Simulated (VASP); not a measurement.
# SrCuSi (P-6m2) in VASP: notebook

Runs on SrCuSi. Level: PBEsol. Tasks: single point.

All numbers are computed with VASP 6.6.1; they aren't measurements. Logs are shortened: lines on timing, memory, paths and dates and some standing lists are left out, and cuts for length are marked.

### 1 The cell of the first run

Symmetry: P-6m2, No. 187, hexagonal system. The conventional cell has a = 4.054 Å, b = 4.054 Å, c = 4.688 Å, α = 90.00°, β = 90.00°, γ = 120.00°. Within 4.4 Å of Sr (site symmetry -6m2) lie 6 Si at 3.31 Å and 6 Cu at 3.31 Å and 6 Sr at 4.05 Å. Si (site symmetry -6m2) has 3 Cu at 2.34 Å within 3.1 Å. Within 3.1 Å of Cu (site symmetry -6m2) lie 3 Si at 2.34 Å.

### 2 Single point, PBEsol (strain along c alone, the other axes held: +1.5 %)

Contents of INCAR:

```
SYSTEM = SrCuSi
PREC = Accurate ; ENCUT = 520
EDIFF = 1E-6 ; ISMEAR = 0
SIGMA = 0.1 ; LREAL = .False.
LASPH = .True. ; NELM = 80
ALGO = Fast ; ISIF = 2
LWAVE = .False. ; LCHARG = .False.
GGA = PS ; NBANDS = 20
```

Contents of KPOINTS:

```
regular mesh
0
Gamma
  12 12 10
  0 0 0
```

Contents of POSCAR:

```
SrCuSi
1.0
    4.0535267422      0.0000000000      0.0000000000
   -2.0267633711      3.5104571336      0.0000000000
    0.0000000000      0.0000000000      4.6880509985
Sr Si Cu
1 1 1
Direct
    0.0000000000      0.0000000000      0.0000000000
    0.6666666667      0.3333333333      0.5000000000
    0.3333333333      0.6666666667      0.5000000000
```

Potentials or basis: VASP PAW PBE potentials, release 64 (Sr_sv, Si, Cu).

Command:

```sh
$ cat potpaw_PBE.64/Sr_sv/POTCAR potpaw_PBE.64/Si/POTCAR potpaw_PBE.64/Cu/POTCAR > POTCAR
$ mpirun -np 1 vasp_std > vasp.out
```

OUTCAR:

```text
SYSTEM = SrCuSi
   PREC = Accurate
   ENCUT = 520
   EDIFF = 1E-6
   ISMEAR = 0
   LREAL = .False.
   LASPH = .True.
   NELM = 80
   ISIF = 2
   GGA = PS

 ion  position               nearest neighbor table
   1  0.000  0.000  0.000-   2 3.31   3 3.31   2 3.31   3 3.31   3 3.31   3 3.31   2 3.31   2 3.31
                             2 3.31   2 3.31   3 3.31   3 3.31
   2  0.667  0.333  0.500-   3 2.34   3 2.34   3 2.34   1 3.31   1 3.31   1 3.31   1 3.31   1 3.31
                             1 3.31
   3  0.333  0.667  0.500-   2 2.34   2 2.34   2 2.34   1 3.31   1 3.31   1 3.31   1 3.31   1 3.31
                             1 3.31

  LATTYP: Found a hexagonal cell.
 ALAT       =     4.0535267422
 C/A-ratio  =     1.1565363439

  Lattice vectors:

 A1 = (   4.0535267422,   0.0000000000,   0.0000000000)
 A2 = (  -2.0267633711,   3.5104571336,   0.0000000000)
 A3 = (   0.0000000000,   0.0000000000,   4.6880509985)

Analysis of symmetry for initial positions (statically):
=====================================================================
 Subroutine PRICEL returns:
 Original cell was already a primitive cell.

 Routine SETGRP: Setting up the symmetry group for a
 hexagonal supercell.

 Subroutine GETGRP returns: Found 12 space group operations
 (whereof 12 operations were pure point group operations)
 out of a pool of 24 trial point group operations.

The static configuration has the point symmetry D_3h.

Analysis of symmetry for dynamics (positions and initial velocities):
=====================================================================
 Subroutine PRICEL returns:
 Original cell was already a primitive cell.

 Routine SETGRP: Setting up the symmetry group for a
 hexagonal supercell.

 Subroutine GETGRP returns: Found 12 space group operations
 (whereof 12 operations were pure point group operations)
 out of a pool of 24 trial point group operations.

The dynamic configuration has the point symmetry D_3h.

 Subroutine INISYM returns: Found 12 space group operations
 (whereof 12 operations are pure point group operations),
 and found     1 'primitive' translations

----------------------------------------------------------------------------------------

                                     Primitive cell

  volume of cell :      66.7097

  direct lattice vectors                    reciprocal lattice vectors
     4.053526742  0.000000000  0.000000000     0.246698755  0.142431593  0.000000000
    -2.026763371  3.510457134  0.000000000     0.000000000  0.284863185  0.000000000
     0.000000000  0.000000000  4.688050998     0.000000000  0.000000000  0.213308260

  length of vectors
     4.053526742  4.053526742  4.688050998     0.284863185  0.284863185  0.213308260

  position of ions in fractional coordinates (direct lattice)
     0.000000000  0.000000000  0.000000000
     0.666666667  0.333333333  0.500000000
     0.333333333  0.666666667  0.500000000

  ion indices of the primitive-cell ions
   primitive index   ion index
                 1           1
                 2           2
                 3           3

----------------------------------------------------------------------------------------

 KPOINTS: regular mesh

Automatic generation of k-mesh.
 Grid dimensions read from file:
 generate k-points for:   12   12   10

 Generating k-lattice:

  Cartesian coordinates                     Fractional coordinates (reciprocal lattice)
     0.020558230  0.011869299  0.000000000     0.083333333 -0.000000000  0.000000000
     0.000000000  0.023738599  0.000000000     0.000000000  0.083333333  0.000000000
     0.000000000  0.000000000  0.021330826     0.000000000  0.000000000  0.100000000

  Length of vectors
     0.023738599  0.023738599  0.021330826

  Shift w.r.t. Gamma in fractional coordinates (k-lattice)
     0.000000000  0.000000000  0.000000000

 Subroutine IBZKPT returns following result:
 ===========================================

 Found    114 irreducible k-points:

 Following reciprocal coordinates:
            Coordinates               Weight
  0.000000  0.000000  0.000000      1.000000
  0.083333  0.000000  0.000000      6.000000
  0.166667  0.000000  0.000000      6.000000
  0.250000  0.000000  0.000000      6.000000
  0.333333  0.000000  0.000000      6.000000
  0.416667  0.000000  0.000000      6.000000
[... 16 lines left out ...]
  0.250000  0.000000  0.100000     12.000000
  0.333333  0.000000  0.100000     12.000000
 [... further k-points ...]
   k-points           NKPTS =    114   k-points in BZ     NKDIM =    114   number of bands    NBANDS=     20
   number of dos      NEDOS =    301   number of ions     NIONS =      3
   total plane-waves  NPLWV =  32400
   dimension x,y,z NGX =    30 NGY =   30 NGZ =   36
   dimension x,y,z NGXF=    60 NGYF=   60 NGZF=   72
   ions per type =               1   1   1
   NGX,Y,Z   is equivalent  to a cutoff of  12.30, 12.30, 12.77 a.u.
   NGXF,Y,Z  is equivalent  to a cutoff of  24.61, 24.61, 25.53 a.u.
 SYSTEM =  SrCuSi
   PREC   = accura    normal or accurate (medium, high low for compatibility)
   ISTART =      0    job   : 0-new  1-cont  2-samecut
   ICHARG =      2    charge: 1-file 2-atom 10-const
   ISPIN  =      1    spin polarized calculation?
   LNONCOLLINEAR =      F non collinear calculations
   LSORBIT =      F    spin-orbit coupling
   LASPH  =      T    aspherical Exc in radial PAW
   ENCUT  =  520.0 eV  38.22 Ry    6.18 a.u.   7.54  7.54  8.72*2*pi/ulx,y,z
   NELM   =     80;   NELMIN=  2; NELMDL= -5     # of ELM steps
   EDIFF  = 0.1E-05   stopping-criterion for ELM
   LREAL  =      F    real-space projection
   EDIFFG = 0.1E-04   stopping-criterion for IOM
   NSW    =      0    number of steps for IOM
   IBRION =     -1    ionic relax: 0-MD 1-quasi-New 2-CG
   NFREE  =      0    steps in history (QN), initial steepest desc. (CG)
   ISIF   =      2    stress and relaxation
   ISYM   =      2    0-nonsym 1-usesym 2-fastsym
   POTIM  = 0.5000    time-step for ionic-motion
   TEBEG  =    0.0;   TEEND  =   0.0 temperature during run
   PSTRESS=    0.0 pullay stress
   NELECT =      25.0000    total number of electrons
   NUPDOWN=      -1.0000    fix difference up-down
   EMIN   =  10.00;   EMAX   =-10.00  energy-range for DOS
   EFERMI =   0.00;   METHOD = LEGACY
   ISMEAR =     0;   SIGMA  =   0.10  broadening in eV -4-tet -1-fermi 0-gaus
   EFERMI_NEDOS =   21; number of points for ismear=-14 and -15
   IALGO  =     68    algorithm
   IMIX   =      4    mixing-type and parameters
     AMIX     =   0.40;   BMIX     =  1.00
     AMIX_MAG =   1.60;   BMIX_MAG =  1.00
  volume/ion in A,a.u.               =      22.24       150.06
  Fermi-wavevector in a.u.,A,eV,Ry     =   1.180298  2.230441 18.954335  1.393104
  Thomas-Fermi vector in A             =   2.316593
   LORBIT       =      0    0 simple, 1 ext, 2 COOP (PROOUT), +10 PAW based schemes
   GGA     = PS    functional components
   LHFCALC =     F    Hartree Fock is set to
   AEXX    =    0.0000 exact exchange contribution
   IVDW    =     0    specifies the selected vdW correction
   LEPSILON=     F    determine dielectric tensor
   LRPA    =     F    only Hartree local field effects (RPA)
 non-spin polarized calculation
 RMM-DIIS sequential band-by-band and
 Gauss-broadening in eV      SIGMA  =   0.10
  energy-cutoff  :      520.00
  volume of cell :       66.71
 maximum number of plane-waves:      1823
   NGX = 15   NGY = 15   NGZ = 17

 number of electron      25.0000008 magnetization

 Free energy of the ion-electron system (eV)
  ---------------------------------------------------
  ext. energy  EPLUGINS =         0.00000000
  ---------------------------------------------------
  free energy    TOTEN  =       -12.92898480 eV

  energy without entropy =      -12.91988043  energy(sigma->0) =      -12.92443261

 E-fermi :   4.1445     XC(G=0):  -9.8935

 val. band max:        4.1385029182   @ k =   0.4167   0.1667   0.1000
 cond. band min:       4.1487260808   @ k =   0.1667   0.0000   0.3000
 fundamental gap:      0.0102231626
 Fermi energy:         4.1444892154

 k-point     1 :       0.0000    0.0000    0.0000
  band No.  band energies     occupation
      1     -30.6192      2.00000
      2     -12.6497      2.00000
      3     -12.6038      2.00000
      4     -12.6038      2.00000
      5      -4.6015      2.00000
      6       0.4384      2.00000
[... 12 lines left out ...]
     19       9.3767      0.00000
     20      10.2137      0.00000

 k-point     2 :       0.0833    0.0000    0.0000
  band No.  band energies     occupation
      1     -30.6177      2.00000
      2     -12.6461      2.00000
      3     -12.6259      2.00000
      4     -12.6085      2.00000
      5      -4.5193      2.00000
      6       0.4106      2.00000
[... 12 lines left out ...]
     19       9.4128      0.00000
     20      10.2717      0.00000

 k-point     3 :       0.1667    0.0000    0.0000
  band No.  band energies     occupation
      1     -30.6138      2.00000
      2     -12.6853      2.00000
      3     -12.6362      2.00000
      4     -12.6212      2.00000
      5      -4.2809      2.00000
      6       0.3307      2.00000
[... 12 lines left out ...]
     19       9.3508      0.00000
     20      10.5330      0.00000

 k-point     4 :       0.2500    0.0000    0.0000
  band No.  band energies     occupation
      1     -30.6084      2.00000
      2     -12.7645      2.00000
      3     -12.6385      2.00000
      4     -12.6227      2.00000
      5      -3.9116      2.00000
      6       0.2065      2.00000
[... 12 lines left out ...]
     19       9.3922      0.00000
     20      11.6162      0.00000

 k-point     5 :       0.3333    0.0000    0.0000
  band No.  band energies     occupation
      1     -30.6030      2.00000
      2     -12.8415      2.00000
      3     -12.6557      2.00000
      4     -12.6091      2.00000
      5      -3.4617      2.00000
      6       0.0405      2.00000
[... 12 lines left out ...]
     19       9.8551      0.00000
     20      12.3294      0.00000
[... 353 lines left out ...]
      6       0.4090      2.00000
[... 12 lines left out ...]
     19       9.7600      0.00000
     20      10.2039      0.00000

 k-point    22 :       0.1667    0.0000    0.1000
  band No.  band energies     occupation
      1     -30.6136      2.00000
      2     -12.6848      2.00000
      3     -12.6451      2.00000
      4     -12.6207      2.00000
      5      -4.2329      2.00000
      6       0.3331      2.00000
[... 12 lines left out ...]
     19       9.7566      0.00000
     20      10.3059      0.00000

 k-point    23 :       0.2500    0.0000    0.1000
  band No.  band energies     occupation
      1     -30.6082      2.00000
      2     -12.7633      2.00000
      3     -12.6380      2.00000
      4     -12.6309      2.00000
      5      -3.8756      2.00000
      6       0.2156      2.00000
[... 12 lines left out ...]
     19       9.8824      0.00000
     20      11.1067      0.00000

 k-point    24 :       0.3333    0.0000    0.1000
  band No.  band energies     occupation
      1     -30.6029      2.00000
      2     -12.8399      2.00000
      3     -12.6552      2.00000
      4     -12.6163      2.00000
      5      -3.4415      2.00000
      6       0.0594      2.00000
[... 12 lines left out ...]
     19       9.9970      0.00000
     20      11.6794      0.00000

 [... further k-points ...]
[... 5 lines left out ...]
  --------------------------------------------------------------------------------------
  -------------------------------------------------------------------------------------
  Total       -0.0510730     -0.0510730     -0.4299777      0.0000000      0.0000000      0.0000000
  in kB       -1.2266273     -1.2266273    -10.3268396      0.0000000      0.0000000      0.0000000
  external PRESSURE =      -4.2600314 kB  Pullay stress =       0.0000000 kB

 VOLUME and BASIS-vectors are now :
 -----------------------------------------------------------------------------
  energy-cutoff  :      520.00
  volume of cell :       66.71
      direct lattice vectors                 reciprocal lattice vectors
     4.053526742  0.000000000  0.000000000     0.246698755  0.142431593  0.000000000
    -2.026763371  3.510457134  0.000000000     0.000000000  0.284863185  0.000000000
     0.000000000  0.000000000  4.688050998     0.000000000  0.000000000  0.213308260

 POSITION                                       TOTAL-FORCE (eV/Angst)
 -----------------------------------------------------------------------------------
      0.00000      0.00000      0.00000        -0.000000     -0.000000      0.000000
      2.02676      1.17015      2.34403         0.000000      0.000000      0.000000
     -0.00000      2.34030      2.34403        -0.000000      0.000000      0.000000
 -----------------------------------------------------------------------------------
    total drift:                                0.000002     -0.000001     -0.000000

  FREE ENERGIE OF THE ION-ELECTRON SYSTEM (eV)
  ---------------------------------------------------
  free  energy   TOTEN  =       -12.9289848033 eV

  energy  without entropy=      -12.9198804258  energy(sigma->0) =      -12.92443261
```

Wall time 1.8 min (1 thread of Intel Xeon 6975P-C (Granite Rapids), shared host); peak memory 0.3 GiB.

Results:

- Free energy: -12.9290 eV
- Pressure: -0.4 GPa
- Band gap on the k mesh: zero (an odd number of electrons rules out a gap without spin polarisation)

Caveat: the cell differs from its parent crystal (strain along c alone, the other axes held: +1.5 %); the PAW data sets were made with another functional, which shifts forces and pressure a little.

### 3 Single point, PBEsol (strain along c alone, the other axes held: +3.0 %)

Contents of INCAR:

```
SYSTEM = SrCuSi
PREC = Accurate
ENCUT = 520
EDIFF = 1E-6
ISMEAR = 0
SIGMA = 0.1
LREAL = .False.
LASPH = .True.
NELM = 100
ALGO = Fast
ISIF = 2
LWAVE = .False.
LCHARG = .True.
GGA = PS
LELF = .True.
LVHAR = .True.
NBANDS = 20
```

KPOINTS is that of step 2.

POSCAR: that of step 2 with these lines changed.

```diff
@@ -4,3 +4,3 @@
    -2.0267633711      3.5104571336      0.0000000000
-    0.0000000000      0.0000000000      4.6880509985
+    0.0000000000      0.0000000000      4.7573325404
 Sr Si Cu
```

Potentials or basis: VASP PAW PBE potentials, release 64 (Sr_sv, Si, Cu).

Command:

```sh
$ cat potpaw_PBE.64/Sr_sv/POTCAR potpaw_PBE.64/Si/POTCAR potpaw_PBE.64/Cu/POTCAR > POTCAR
$ mpirun -np 1 vasp_std > vasp.out
```

Wall time 1.8 min (1 thread of Intel Xeon 6975P-C (Granite Rapids), shared host); peak memory 0.3 GiB.

The run converged. Its results:

```
Free energy            : -12.9181 eV
Pressure               : -1.2 GPa
Band gap on the k mesh : zero (an odd number of electrons rules out a gap without spin polarisation)
```

Stress tensor (GPa, compression positive):
```
-0.54  0.00  0.00
 0.00 -0.54  0.00
 0.00  0.00 -2.38
```

Levels at points of the mesh, in eV from the Fermi level:
| k point | band 10 | band 11 | band 12 | band 13 | band 14 | band 15 | band 16 | band 17 |
| --- | --- | --- | --- | --- | --- | --- | --- | --- |
| (0.00, 0.00, 0.00) | -2.92 | -0.70 | 0.75 | 1.36 | 1.36 | 3.53 | 5.15 | 5.15 |
| (0.50, 0.00, 0.00) | -3.00 | -2.92 | -0.26 | 0.05 | 1.20 | 3.41 | 4.17 | 4.46 |
| (0.00, 0.00, 0.50) | -2.95 | -2.80 | 2.21 | 2.21 | 3.50 | 3.51 | 3.51 | 3.52 |
| (0.50, 0.00, 0.50) | -2.95 | -2.75 | -0.56 | -0.53 | 0.21 | 3.86 | 4.68 | 6.08 |

Caveat: the cell differs from its parent crystal (strain along c alone, the other axes held: +3.0 %); the PAW data sets were made with another functional, which shifts forces and pressure a little.

(Part 1 of 2 ends here.)

The gap in the log of VASP goes by the Fermi energy; the results here count the filled bands.